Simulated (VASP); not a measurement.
# Fe2CoO4 with SCAN: from relaxation to properties, part 7 of 8

Aim: relax Fe2CoO4, then compute properties on the relaxed cell. Left out of this account: 1 further run (phonons: its modes failed a check). The start is a computed cell from the Materials Project.

VASP 6.6.1; SCAN, spin-polarised from a ferromagnetic start; plane waves and PAW (Fe, Co, O).

Still holding for the runs below: The magnetic state follows from one typed start and may not be the lowest.

So far, gap on the k-mesh (eV): step 2 (relaxing cell and atoms (SCAN)) 0.297; step 5 (density of states (SCAN)) 0.298; step 6 (volume scan with SCAN, volume scale 0.94) 0.114; step 7 (volume scan with SCAN, volume scale 0.96) 0.178.

## Step 10: Volume scan with SCAN, volume scale 1.02

Input file INCAR:

```
SYSTEM = Fe2CoO4
PREC = Accurate
ENCUT = 520
EDIFF = 1E-06
NELM = 100
ISMEAR = 0
SIGMA = 0.05
LREAL = .FALSE.
ALGO = Normal
METAGGA = SCAN
LASPH = .TRUE.
NBANDS = 85
ISPIN = 2
MAGMOM = 4.151 4.151 4.151 4.151 2.8 2.8 0.379 0.379 0.379 0.379 0.379 0.379 0.379 0.379
LMAXMIX = 4
LORBIT = 11
LWAVE = .FALSE.
LCHARG = .FALSE.
KPAR = 8
ISIF = 2
```

Input file POSCAR:

```
Fe2CoO4
1.0
    0.0000000000      4.2405247740      4.2405247740
    4.2405247740      0.0000000000      4.2405247740
    4.2405247740      4.2405247740      0.0000000000
Fe Co O
4 2 8
Direct
    0.6250000000      0.6250000000      0.1250000000
    0.6250000000      0.1250000000      0.6250000000
    0.1250000000      0.6250000000      0.6250000000
    0.6250000000      0.6250000000      0.6250000000
    0.2500000000      0.2500000000      0.2500000000
    0.0000000000      0.0000000000      0.0000000000
    0.8655587884      0.8655587884      0.4033236349
    0.8655587884      0.4033236349      0.8655587884
    0.4033236349      0.8655587884      0.8655587884
    0.8655587884      0.8655587884      0.8655587884
    0.3844412116      0.3844412116      0.8466763651
    0.3844412116      0.8466763651      0.3844412116
    0.8466763651      0.3844412116      0.3844412116
    0.3844412116      0.3844412116      0.3844412116
```

Input file KPOINTS:

```
Automatic mesh
0
Gamma
4 4 4
0 0 0
```

PAW data sets: Fe, Co and O (PBE family, release 64).

Command:

```console
$ mpirun -np 8 vasp_std
```

Log:

```text
[... set-up lines as in an earlier step ...]
 entering main loop
       N       E                     dE             d eps       ncg     rms          rms(c)
DAV:   1     0.109272581957E+04    0.10927E+04   -0.41881E+04  2720   0.138E+03
DAV:   2    -0.839651893936E+01   -0.11011E+04   -0.97366E+03  2728   0.381E+02
DAV:   3    -0.214048452158E+03   -0.20565E+03   -0.18212E+03  2901   0.176E+02
DAV:   4    -0.226784236450E+03   -0.12736E+02   -0.12470E+02  3232   0.478E+01
[...]
DAV:  22    -0.177415336328E+03   -0.26293E-05   -0.14197E-06  1732   0.658E-03    0.345E-03
DAV:  23    -0.177415337726E+03   -0.13978E-05   -0.32535E-07  1530   0.517E-03    0.296E-03
DAV:  24    -0.177415337355E+03    0.37091E-06   -0.61032E-08  1495   0.221E-03
   1 F= -.17741534E+03 E0= -.17741534E+03  d E =-.367644E-08  mag=    26.0000
```

Wall time 2.7 min (8 MPI ranks of Intel Xeon Platinum 8488C (Sapphire Rapids), shared host); peak memory 4.3 GiB; 21 min of CPU time.

From OUTCAR (step 10):

```text
  Total       -3.6249414     -3.6249414     -3.6249414      0.0000000      0.0000000      0.0000000
  in kB      -38.0822639    -38.0822639    -38.0822639      0.0000000      0.0000000      0.0000000
  external PRESSURE =     -38.0822639 kB  Pullay stress =       0.0000000 kB

 POSITION                                       TOTAL-FORCE (eV/Angst)
 -----------------------------------------------------------------------------------
      3.18039      3.18039      5.30066         0.000000     -0.000000      0.000000
      3.18039      5.30066      3.18039         0.000000      0.000000      0.000000
      5.30066      3.18039      3.18039         0.000000      0.000000      0.000000
      5.30066      5.30066      5.30066         0.000000     -0.000000      0.000000
      2.12026      2.12026      2.12026         0.000000     -0.000000      0.000000
      0.00000      0.00000      0.00000         0.000000      0.000000      0.000000
      5.38073      5.38073      7.34085         0.048596      0.048596     -0.048596
      5.38073      7.34085      5.38073         0.048596     -0.048596      0.048596
      7.34085      5.38073      5.38073        -0.048596      0.048596      0.048596
      7.34085      7.34085      7.34085        -0.048596     -0.048596     -0.048596
      5.22058      5.22058      3.26046        -0.048596     -0.048596      0.048596
      5.22058      3.26046      5.22058        -0.048596      0.048596     -0.048596
      3.26046      5.22058      5.22058         0.048596     -0.048596     -0.048596
      3.26046      3.26046      3.26046         0.048596      0.048596      0.048596
 -----------------------------------------------------------------------------------
    total drift:                               -0.000000     -0.000000     -0.000000

  FREE ENERGIE OF THE ION-ELECTRON SYSTEM (eV)
  ---------------------------------------------------
  free  energy   TOTEN  =      -177.4153373550 eV

  energy  without entropy=     -177.4153373514  energy(sigma->0) =     -177.41533735

 magnetization (x)
# of ion       s       p       d       tot
------------------------------------------
    1        0.028   0.026   4.097   4.151
    2        0.028   0.026   4.097   4.151
    3        0.028   0.026   4.097   4.151
    4        0.028   0.026   4.097   4.151
    5        0.034   0.071   2.694   2.800
    6        0.034   0.071   2.694   2.800
    7        0.026   0.353   0.000   0.379
    8        0.026   0.353   0.000   0.379
    9        0.026   0.353   0.000   0.379
   10        0.026   0.353   0.000   0.379
   11        0.026   0.353   0.000   0.379
   12        0.026   0.353   0.000   0.379
   13        0.026   0.353   0.000   0.379
   14        0.026   0.353   0.000   0.379
--------------------------------------------------
tot          0.390   3.067  21.775  25.231

[... 1 part as in an earlier step ...]

[... 2 further parts left out ...]
[key lines of the parts left out:]
E-fermi :   4.1593
```

The pressure falls from 0.00 to -3.81 GPa.

The run ends at a pressure of -3.81 GPa, with forces up to 0.084 eV/Å.

## Step 11: Volume scan with SCAN, volume scale 1.04

INCAR is that of step 10.

POSCAR: that of step 10 with these lines changed.

```diff
@@ -2,5 +2,5 @@
 1.0
-    0.0000000000      4.2405247740      4.2405247740
-    4.2405247740      0.0000000000      4.2405247740
-    4.2405247740      4.2405247740      0.0000000000
+    0.0000000000      4.2680614207      4.2680614207
+    4.2680614207      0.0000000000      4.2680614207
+    4.2680614207      4.2680614207      0.0000000000
 Fe Co O
```

KPOINTS is that of step 10.

Command:

```console
$ mpirun -np 8 vasp_std
```

Log:

```text
[... set-up lines as in an earlier step ...]
 entering main loop
       N       E                     dE             d eps       ncg     rms          rms(c)
DAV:   1     0.108888098054E+04    0.10889E+04   -0.42106E+04  2720   0.138E+03
DAV:   2    -0.901762987680E+01   -0.10979E+04   -0.97160E+03  2768   0.379E+02
DAV:   3    -0.214235424469E+03   -0.20522E+03   -0.18100E+03  2914   0.174E+02
DAV:   4    -0.227026002412E+03   -0.12791E+02   -0.12513E+02  3256   0.477E+01
[...]
DAV:  23    -0.177322029511E+03   -0.14256E-05   -0.51838E-07  1540   0.630E-03    0.349E-03
DAV:  24    -0.177322030809E+03   -0.12978E-05   -0.87083E-08  1495   0.302E-03    0.258E-03
DAV:  25    -0.177322029826E+03    0.98279E-06   -0.33453E-08  1495   0.195E-03
   1 F= -.17732203E+03 E0= -.17732203E+03  d E =-.718462E-10  mag=    25.9999
```

Elapsed: 3.2 min, on 8 MPI ranks; peak memory 4.3 GiB; 25 min of CPU time.

OUTCAR, selected parts (step 11):

```text
  Total       -7.0755886     -7.0755886     -7.0755886      0.0000000      0.0000000     -0.0000000
  in kB      -72.9039699    -72.9039699    -72.9039699      0.0000000      0.0000000     -0.0000000
  external PRESSURE =     -72.9039699 kB  Pullay stress =       0.0000000 kB

 POSITION                                       TOTAL-FORCE (eV/Angst)
 -----------------------------------------------------------------------------------
      3.20105      3.20105      5.33508         0.000000      0.000000      0.000000
      3.20105      5.33508      3.20105         0.000000      0.000000      0.000000
      5.33508      3.20105      3.20105         0.000000      0.000000      0.000000
      5.33508      5.33508      5.33508         0.000000      0.000000      0.000000
      2.13403      2.13403      2.13403         0.000000      0.000000      0.000000
      0.00000      0.00000      0.00000         0.000000      0.000000      0.000000
      5.41567      5.41567      7.38852         0.093410      0.093410     -0.093410
      5.41567      7.38852      5.41567         0.093410     -0.093410      0.093410
      7.38852      5.41567      5.41567        -0.093410      0.093410      0.093410
      7.38852      7.38852      7.38852        -0.093410     -0.093410     -0.093410
      5.25449      5.25449      3.28164        -0.093410     -0.093410      0.093410
      5.25449      3.28164      5.25449        -0.093410      0.093410     -0.093410
      3.28164      5.25449      5.25449         0.093410     -0.093410     -0.093410
      3.28164      3.28164      3.28164         0.093410      0.093410      0.093410
 -----------------------------------------------------------------------------------
    total drift:                               -0.000000     -0.000000     -0.000000

  FREE ENERGIE OF THE ION-ELECTRON SYSTEM (eV)
  ---------------------------------------------------
  free  energy   TOTEN  =      -177.3220298263 eV

  energy  without entropy=     -177.3220298262  energy(sigma->0) =     -177.32202983

 magnetization (x)
# of ion       s       p       d       tot
------------------------------------------
    1        0.028   0.024   4.098   4.150
    2        0.028   0.024   4.098   4.150
    3        0.028   0.024   4.098   4.150
    4        0.028   0.024   4.098   4.150
    5        0.034   0.068   2.697   2.799
    6        0.034   0.068   2.697   2.799
    7        0.026   0.353   0.000   0.378
    8        0.026   0.353   0.000   0.378
    9        0.026   0.353   0.000   0.378
   10        0.026   0.353   0.000   0.378
   11        0.026   0.353   0.000   0.378
   12        0.026   0.353   0.000   0.378
   13        0.026   0.353   0.000   0.378
   14        0.026   0.353   0.000   0.378
--------------------------------------------------
tot          0.384   3.056  21.785  25.225

[... 1 part as in an earlier step ...]

[... 2 further parts left out ...]
[key lines of the parts left out:]
E-fermi :   3.9278
```

The pressure falls from -3.81 to -7.29 GPa.

The run ends at a pressure of -7.29 GPa, with forces up to 0.16 eV/Å.

## Step 12: Volume scan with SCAN, volume scale 1.06

A prediction first. A parabola through the 6 pressures of evenly scaled cells so far, P = -0.03 -202.3 t +461 t² GPa with t = ln(V/V₁) and V₁ the volume at scale 1, gives -10.25 GPa at t = +0.0583.

INCAR is that of step 11.

POSCAR: that of step 11 with these lines changed.

```diff
@@ -2,5 +2,5 @@
 1.0
-    0.0000000000      4.2680614207      4.2680614207
-    4.2680614207      0.0000000000      4.2680614207
-    4.2680614207      4.2680614207      0.0000000000
+    0.0000000000      4.2952472583      4.2952472583
+    4.2952472583      0.0000000000      4.2952472583
+    4.2952472583      4.2952472583      0.0000000000
 Fe Co O
```

KPOINTS is that of step 11.

Command:

```console
$ mpirun -np 8 vasp_std
```

Log:

```text
[... set-up lines as in an earlier step ...]
 entering main loop
       N       E                     dE             d eps       ncg     rms          rms(c)
DAV:   1     0.108324489003E+04    0.10832E+04   -0.41779E+04  2720   0.137E+03
DAV:   2    -0.985602648061E+01   -0.10931E+04   -0.96700E+03  2744   0.376E+02
DAV:   3    -0.214408728223E+03   -0.20455E+03   -0.18071E+03  2906   0.174E+02
DAV:   4    -0.227210475117E+03   -0.12802E+02   -0.12508E+02  3264   0.474E+01
[...]
DAV:  24    -0.177166800438E+03   -0.18410E-05   -0.11139E-07  1510   0.342E-03    0.131E-03
DAV:  25    -0.177166797822E+03    0.26155E-05   -0.60241E-08  1495   0.119E-03    0.769E-04
DAV:  26    -0.177166797820E+03    0.26976E-08   -0.14511E-08  1495   0.714E-04
   1 F= -.17716680E+03 E0= -.17716680E+03  d E =-.632670E-11  mag=    26.0000
```

The job ended after 3.7 min (8 MPI ranks; peak memory 4.4 GiB).

Parts of OUTCAR (step 12):

```text
  Total      -10.2921311    -10.2921311    -10.2921311      0.0000000      0.0000000      0.0000000
  in kB     -104.0450420   -104.0450420   -104.0450420      0.0000000      0.0000000      0.0000000
  external PRESSURE =    -104.0450420 kB  Pullay stress =       0.0000000 kB

 POSITION                                       TOTAL-FORCE (eV/Angst)
 -----------------------------------------------------------------------------------
      3.22144      3.22144      5.36906         0.000000      0.000000      0.000000
      3.22144      5.36906      3.22144         0.000000      0.000000      0.000000
      5.36906      3.22144      3.22144         0.000000      0.000000      0.000000
      5.36906      5.36906      5.36906         0.000000      0.000000      0.000000
      2.14762      2.14762      2.14762         0.000000      0.000000      0.000000
      0.00000      0.00000      0.00000         0.000000      0.000000      0.000000
      5.45016      5.45016      7.43558         0.136828      0.136828     -0.136828
      5.45016      7.43558      5.45016         0.136828     -0.136828      0.136828
      7.43558      5.45016      5.45016        -0.136828      0.136828      0.136828
      7.43558      7.43558      7.43558        -0.136828     -0.136828     -0.136828
      5.28795      5.28795      3.30254        -0.136828     -0.136828      0.136828
      5.28795      3.30254      5.28795        -0.136828      0.136828     -0.136828
      3.30254      5.28795      5.28795         0.136828     -0.136828     -0.136828
      3.30254      3.30254      3.30254         0.136828      0.136828      0.136828
 -----------------------------------------------------------------------------------
    total drift:                               -0.000000     -0.000000     -0.000000

  FREE ENERGIE OF THE ION-ELECTRON SYSTEM (eV)
  ---------------------------------------------------
  free  energy   TOTEN  =      -177.1667978198 eV

  energy  without entropy=     -177.1667978198  energy(sigma->0) =     -177.16679782

 magnetization (x)
# of ion       s       p       d       tot
------------------------------------------
    1        0.027   0.023   4.099   4.149
    2        0.027   0.023   4.099   4.149
    3        0.027   0.023   4.099   4.149
    4        0.027   0.023   4.099   4.149
    5        0.033   0.065   2.700   2.798
    6        0.033   0.065   2.700   2.798
    7        0.025   0.353   0.000   0.378
    8        0.025   0.353   0.000   0.378
    9        0.025   0.353   0.000   0.378
   10        0.025   0.353   0.000   0.378
   11        0.025   0.353   0.000   0.378
   12        0.025   0.353   0.000   0.378
   13        0.025   0.353   0.000   0.378
   14        0.025   0.353   0.000   0.378
--------------------------------------------------
tot          0.378   3.047  21.794  25.219

[... 1 part as in an earlier step ...]

[... 2 further parts left out ...]
[key lines of the parts left out:]
E-fermi :   3.6932
```

The pressure falls from -7.29 to -10.40 GPa. The parabola predicted -10.25 GPa, +0.15 GPa off.

## Step 13: The series together

Times are for 8 MPI ranks of Intel Xeon Platinum 8488C (Sapphire Rapids), shared host. The runs compared:

```
no.  volume scale  energy above the lowest point (meV/atom)  pressure (GPa)     time  memory (GiB)
  1          0.94                                     28.79           14.29  4.3 min           4.2
  2          0.96                                     12.77           8.947  3.1 min           4.3
  3          0.98                                      3.49           4.222  3.8 min           4.3
  4             1                                         0        -7.92e-5  2.9 min           4.3
  5          1.02                                      1.92          -3.808  2.7 min           4.3
  6          1.04                                      8.59          -7.290  3.2 min           4.3
  7          1.06                                     19.68          -10.40  3.7 min           4.4
```

## Step 14: Fit for SCAN

This step: Birch-Murnaghan fit, SCAN; plane waves and PAW (VASP 6.6.1).

Derived from the runs above.

Numbers from this step:

* pressure derivative of the bulk modulus: 4.247
* r.m.s. error of the fit: 2.72e-5 eV/atom
* minimum inside the sampled range: yes
* bulk modulus: 197.9 GPa
* equilibrium volume of the fit: 10.71 Å³/atom

Table of energy above the fitted minimum by volume:

```
volume (Å³/atom)  energy above the fitted minimum (eV/atom)
          10.039                                     0.0288
          10.252                                     0.0128
          10.466                                    0.00352
          10.680                                     3.5e-5
          10.893                                    0.00196
          11.107                                    0.00862
          11.320                                     0.0197
```

The fitted volume lies +0.26 % from the relaxed one. At a finite cutoff and mesh the minimum of the energy and the zero of the stress don't quite coincide, and the relaxation stops at a threshold. The atoms bear forces along the scan, since they were held; freeing them would lower the modulus.

(Part 7 of 8 ends here.)

[Lines on the potential files, build, host, timing and source positions are cut from VASP's logs without a mark.]

[Logs are printed without paths, hosts, clocks, repeated set-up lines and the standing remarks that a program may print on its own settings, such as how far it seeks lower states.]

[Hosts, paths, dates, database ids (printed as entryN), source tags and the programs' standing remarks are cut or masked in the printed files.]

[A measured line is paired with the nearest computed mode of its activity, which favours agreement.]

[In band tables of VASP the shares of atoms and orbitals are scaled to a sum of 1 inside the atoms' spheres.]
